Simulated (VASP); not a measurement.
System: BaZrO3, space group Pm-3m.

```
Ba Zr O
1.0
     4.19134    0.00000    0.00000
     0.00000    4.19134    0.00000
     0.00000    0.00000    4.19134
Ba Zr O
1 1 3
Direct
  0.00000 0.00000 0.00000
  0.50000 0.50000 0.50000
  0.50000 0.50000 0.00000
  0.50000 0.00000 0.50000
  0.00000 0.50000 0.50000
```

Method: PBE; plane waves and PAW (Ba_sv_GW, Zr_sv, O) (VASP 6.6.1). Settings: PAW datasets (Ba_sv_GW, Zr_sv, O), PAW release PBE 64, 8×8×8 k-mesh, ENCUT 520 eV, ISMEAR 0, SIGMA 0.01 eV.

Predict the Born effective charge.

Neutrality makes the Born charges add up to zero. The most electronegative element, O, alone carries negative charge. Symmetry leaves 3 kinds of site among the 5 atoms, and equivalent atoms share their principal values. Mean Born effective charge: Ba1 2.75, Zr2 6.12, O3 -2.96 e.

Born effective charge (e), principal values of the symmetric part by kind of site:

```
atom  atoms with these values    low  middle   high   mean
 Ba1                        1   2.75    2.75   2.75   2.75
 Zr2                        1   6.12    6.12   6.12   6.12
  O3                        3  -4.84   -2.02  -2.02  -2.96
```

In full for Zr2:

```
6.12 0.00 0.00
0.00 6.12 0.00
0.00 0.00 6.12
```

Cost of the run (VASP, dielectric response, PBE, BaZrO3, 5 atoms, k-mesh 8×8×8, cutoff 520 eV): 3.2 min of wall time on 4 MPI ranks of Intel Xeon 6975P-C (Granite Rapids), shared host.

[Lines on the potential files, build, host, timing and source positions are cut from VASP's logs without a mark.]

[Logs are printed without paths, hosts, clocks, repeated set-up lines and the standing remarks that a program may print on its own settings, such as how far it seeks lower states.]

[Hosts, paths, dates, database ids (printed as entryN), source tags and the programs' standing remarks are cut or masked in the printed files.]
